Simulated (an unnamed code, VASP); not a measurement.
# SnPHO3 in two plane-wave programs

Wanted: the spread between two codes on one cell, functional and k mesh. The cell is taken from a series of runs on this material, whose earlier steps may have relaxed, scaled, displaced or heated it; both programs get it as it stands.

Method: plane waves, with VASP 6.6.1 beside it; HSE06, in the unnamed code.

## 1. The starting structure

The structure is monoclinic, space group Cc (No. 9). The conventional cell has a = 7.076 Å, b = 12.347 Å, c = 4.665 Å, α = 90.00°, β = 121.06°, γ = 90.00°. Sn has 3 O at 2.17 to 2.24 Å nearest. H has 1 P at 1.41 Å nearest. Nearest to P lie 1 H at 1.41 Å and 3 O at 1.54 to 1.55 Å. O has 1 P at 1.54 Å and 1 Sn at 2.24 Å nearest. Nearest to O lie 1 P at 1.54 Å and 1 Sn at 2.17 Å. O has 1 P at 1.55 Å and 1 Sn at 2.19 Å nearest. Farther neighbours and most contacts between anions are not listed.

## 2. VASP: single point, HSE06

With cell and atoms fixed, the geometry can't cause a difference; cores, projectors, grids and the points listed under the comparison can.

Lines of VASP's logs that name or quote its potential files are left out.

The run reads the wave functions of an earlier VASP run, which isn't shown here.

INCAR

```
SYSTEM = SnPHO3
PREC = Accurate
ENCUT = 520
EDIFF = 1E-06
NELM = 100
ISMEAR = 0
SIGMA = 0.01
LREAL = .FALSE.
ALGO = Normal
LHFCALC = .TRUE.
AEXX = 0.25
GGA = PE
HFSCREEN = 0.208
LASPH = .TRUE.
NBANDS = 50
PRECFOCK = Fast
LORBIT = 11
LWAVE = .FALSE.
LCHARG = .FALSE.
KPAR = 2
NCORE = 4
ISIF = 2
```

POSCAR

```
SnPHO3
1.0
    3.5378500000     -6.1734000000      0.0000000000
    3.5378500000      6.1734000000      0.0000000000
   -2.4064519505      0.0000000000      3.9960340443
Sn H P O
2 2 2 6
Direct
    0.0357104790      0.7589849413      0.9440124776
    0.7589849413      0.0357104790      0.4440124776
    0.4120496718      0.3005916102      0.8945607786
    0.3005916102      0.4120496718      0.3945607786
    0.6385781184      0.3652320527      0.1084469588
    0.3652320527      0.6385781184      0.6084469588
    0.7622486478      0.6067831838      0.4200657007
    0.6067831838      0.7622486478      0.9200657007
    0.5658287099      0.1425607293      0.1731225721
    0.1425607293      0.5658287099      0.6731225721
    0.7928853685      0.3992664872      0.9166615122
    0.3992664872      0.7928853685      0.4166615122
```

KPOINTS

```
Automatic mesh
0
Gamma
2 2 4
0 0 0
```

PAW data sets: Sn_d, H, P and O (PBE family, release 64).

On the command line:

```
$ mpirun -np 8 vasp_std
```

Numbers of over 12 decimals in the logs are rounded to 6 here.

What it wrote:

```text
[banner, memory and clock lines left out]
running    8 mpi-ranks, on    1 nodes
 distrk:  each k-point on    4 cores,    2 groups
 distr:  one band on    4 cores,    1 groups

 POSCAR found type information on POSCAR SnH P O
 POSCAR found :  4 types and      12 ions
 LDA part: xc-table for (Slater+PW92), standard interpolation
 found WAVECAR, reading the header
 POSCAR, INCAR and KPOINTS ok, starting setup
 FFT: planning ... GRIDC
 FFT: planning ... GRID_SOFT
 FFT: planning ... GRID
 reading WAVECAR
 the WAVECAR file was read successfully
 initial charge from wavefunction
 entering main loop
       N       E                     dE             d eps       ncg     rms          rms(c)
DAV:   1    -0.907883424197E+02   -0.90788E+02   -0.15754E+00  1140   0.881E+00    0.199E+00
DAV:   2    -0.908215006494E+02   -0.33158E-01   -0.25185E-01  1080   0.235E+00    0.250E+00
DAV:   3    -0.908142191223E+02    0.72815E-02   -0.20848E-02  1432   0.102E+00    0.161E+00
DAV:   4    -0.908130746617E+02    0.11445E-02   -0.54985E-03  1240   0.405E-01    0.890E-01
DAV:   5    -0.908125051969E+02    0.56946E-03   -0.64660E-04  1112   0.161E-01    0.490E-01
DAV:   6    -0.908123165452E+02    0.18865E-03   -0.22222E-04  1160   0.900E-02    0.273E-01
DAV:   7    -0.908122642571E+02    0.52288E-04   -0.36830E-05  1400   0.519E-02    0.159E-01
DAV:   8    -0.908122467696E+02    0.17488E-04   -0.14164E-05  1296   0.346E-02    0.909E-02
DAV:   9    -0.908122429941E+02    0.37755E-05   -0.76960E-06  1224   0.197E-02    0.509E-02
DAV:  10    -0.908122423133E+02    0.68081E-06   -0.13883E-06   816   0.937E-03
   1 F= -.90812242E+02 E0= -.90812242E+02  d E =-.169392E-33
```

Parts of OUTCAR (step 2):

```text
ion  position               nearest neighbor table
   1  0.036  0.759  0.944-  10 2.17  11 2.19   7 2.24  12 2.79   5 3.26
   2  0.759  0.036  0.444-   9 2.17  12 2.19   8 2.24  11 2.79   6 3.26
   3  0.412  0.301  0.895-   5 1.41
   4  0.301  0.412  0.395-   6 1.41
   5  0.639  0.365  0.108-   3 1.41   9 1.54   7 1.54  11 1.55   1 3.26
   6  0.365  0.639  0.608-   4 1.41  10 1.54   8 1.54  12 1.55   2 3.26
   7  0.762  0.607  0.420-   5 1.54   1 2.24
   8  0.607  0.762  0.920-   6 1.54   2 2.24
   9  0.566  0.143  0.173-   5 1.54   2 2.17
  10  0.143  0.566  0.673-   6 1.54   1 2.17
  11  0.793  0.399  0.917-   5 1.55   1 2.19   2 2.79
  12  0.399  0.793  0.417-   6 1.55   2 2.19   1 2.79

  LATTYP: Found a base centered monoclinic cell.
 ALAT       =     7.0757000000
 B/A-ratio  =     1.7449580960
 C/A-ratio  =     0.6592544038
 COS(beta)  =    -0.5158871898

 Subroutine GETGRP returns: Found  2 space group operations
 (whereof  1 operations were pure point group operations)

The static configuration has the point symmetry C_1 .
 The point group associated with its full space group is C_1h.

 Found      9 irreducible k-points:

   k-points           NKPTS =      9   k-points in BZ     NKDIM =     16   number of bands    NBANDS=     50

   dimension x,y,z NGX =    54 NGY =   54 NGZ =   36
   dimension x,y,z NGXF=   108 NGYF=  108 NGZF=   72

   ENCUT  =  520.0 eV  38.22 Ry    6.18 a.u.  13.23 13.23  8.67*2*pi/ulx,y,z

   NELECT =      76.0000    total number of electrons

 k-points in reciprocal lattice and weights: Automatic mesh
   0.00000000  0.00000000  0.00000000       0.062
   0.50000000  0.00000000  0.00000000       0.125
   0.50000000  0.50000000  0.00000000       0.062
   0.00000000  0.00000000  0.25000000       0.125
   0.50000000  0.00000000  0.25000000       0.250
   0.50000000  0.50000000  0.25000000       0.125
   0.00000000  0.00000000  0.50000000       0.062
   0.50000000  0.00000000  0.50000000       0.125
   0.50000000  0.50000000  0.50000000       0.062

  exchange ACFDT corr.  =         0.00000000  see jH, gK, PRB 81, 115126

 average (electrostatic) potential at core
       1 -97.0334       2 -97.0334       3 -29.6930       4 -29.6930       5 -83.3729
       6 -83.3729       7 -65.7119       8 -65.7119       9 -65.8676      10 -65.8676
      11 -65.9278      12 -65.9278

 E-fermi :   2.1616

 k-point     1 :       0.0000    0.0000    0.0000
  band No.  band energies     occupation
    ...
     34      -0.5768      2.00000
     35      -0.2415      2.00000
     36      -0.2367      2.00000
     37       1.0185      2.00000
     38       2.0780      2.00000
     39       6.8090      0.00000
     40       8.1712      0.00000
     41       8.2228      0.00000
     42       8.4554      0.00000
     43       8.6881      0.00000
    ...

 k-point     2 :       0.5000    0.0000    0.0000
  band No.  band energies     occupation
    ...
     34      -0.4891      2.00000
     35      -0.3469      2.00000
     36      -0.2124      2.00000
     37       1.0191      2.00000
     38       1.7787      2.00000
     39       7.4365      0.00000
     40       7.6814      0.00000
     41       8.1182      0.00000
     42       8.7517      0.00000
     43       8.9895      0.00000
    ...

 k-point     3 :       0.5000    0.5000    0.0000
  band No.  band energies     occupation
    ...
     34      -0.3316      2.00000
     35      -0.2617      2.00000
     36      -0.2349      2.00000
     37       1.2580      2.00000
     38       1.2702      2.00000
     39       7.2153      0.00000
     40       7.5800      0.00000
     41       8.1382      0.00000
     42       8.3719      0.00000
     43       9.3970      0.00000
    ...

  Total       -3.0655586     -3.2813108     -2.5503597      0.0000000      0.0000000     -0.2808718
  in kB      -28.1382571    -30.1186115    -23.4093315      0.0000000      0.0000000     -2.5780760
  external PRESSURE =     -27.2220667 kB  Pullay stress =       0.0000000 kB

  energy-cutoff  :      520.00
  volume of cell :      174.55
      direct lattice vectors                 reciprocal lattice vectors
     3.537850000 -6.173400000  0.000000000     0.141328773 -0.080992646  0.085109611
     3.537850000  6.173400000  0.000000000     0.141328773  0.080992646  0.085109611
    -2.406451951  0.000000000  3.996034044     0.000000000  0.000000000  0.250248118

 POSITION                                       TOTAL-FORCE (eV/Angst)
 -----------------------------------------------------------------------------------
      0.53979      4.46506      3.77231        -0.208568     -0.242602     -0.310907
      1.74302     -4.46506      1.77429        -0.208568      0.242602     -0.310907
      0.36850     -0.68808      3.57470         0.138129     -0.236045      0.197430
      1.57173      0.68808      1.57668         0.138129      0.236045      0.197430
      3.29036     -1.68747      0.43336         0.099584     -0.272383      0.198549
      2.08713      1.68747      2.43137         0.099584      0.272383      0.198549
      3.83256     -0.95975      1.67860        -0.341039     -0.602546     -0.575349
      2.62934      0.95975      3.67661        -0.341039      0.602546     -0.575349
      2.08956     -2.61300      0.69180         0.737717      0.288355      0.015032
      0.88634      2.61300      2.68982         0.737717     -0.288355      0.015032
      2.01175     -2.42997      3.66301        -0.425824      0.527067      0.475246
      3.21498      2.42997      1.66499        -0.425824     -0.527067      0.475246
 -----------------------------------------------------------------------------------
    total drift:                               -0.000110      0.000027      0.000212

  FREE ENERGIE OF THE ION-ELECTRON SYSTEM (eV)
  ---------------------------------------------------
  free  energy   TOTEN  =       -90.8122423133 eV

  energy  without entropy=      -90.8122423133  energy(sigma->0) =      -90.81224231

 total charge
# of ion       s       p       d       tot
------------------------------------------
    1        1.390   0.596  10.049  12.036
    2        1.390   0.596  10.049  12.036
    3        0.604   0.023   0.000   0.627
    4        0.604   0.023   0.000   0.627
    5        0.928   1.502   0.000   2.430
    6        0.928   1.502   0.000   2.430
    7        1.576   3.591   0.000   5.167
    8        1.576   3.591   0.000   5.167
    9        1.573   3.608   0.000   5.181
   10        1.573   3.608   0.000   5.181
   11        1.575   3.587   0.000   5.162
   12        1.575   3.587   0.000   5.162
--------------------------------------------------
tot         15.295  25.814  20.099  61.207

[... 3 further parts left out ...]
```

The k-mesh is coarse for exact exchange; levels may shift by about 0.1 eV on a finer one.

(Part 1 of 2 ends here.)

[Lines on the potential files, build, host, timing and source positions are cut from VASP's logs without a mark.]

[Logs are printed without paths, hosts, clocks, repeated set-up lines and the standing remarks that a program may print on its own settings, such as how far it seeks lower states.]

[Hosts, paths, dates, database ids (printed as entryN), source tags and the programs' standing remarks are cut or masked in the printed files.]

[VASP runs that did not converge can be left out without a line of their own.]
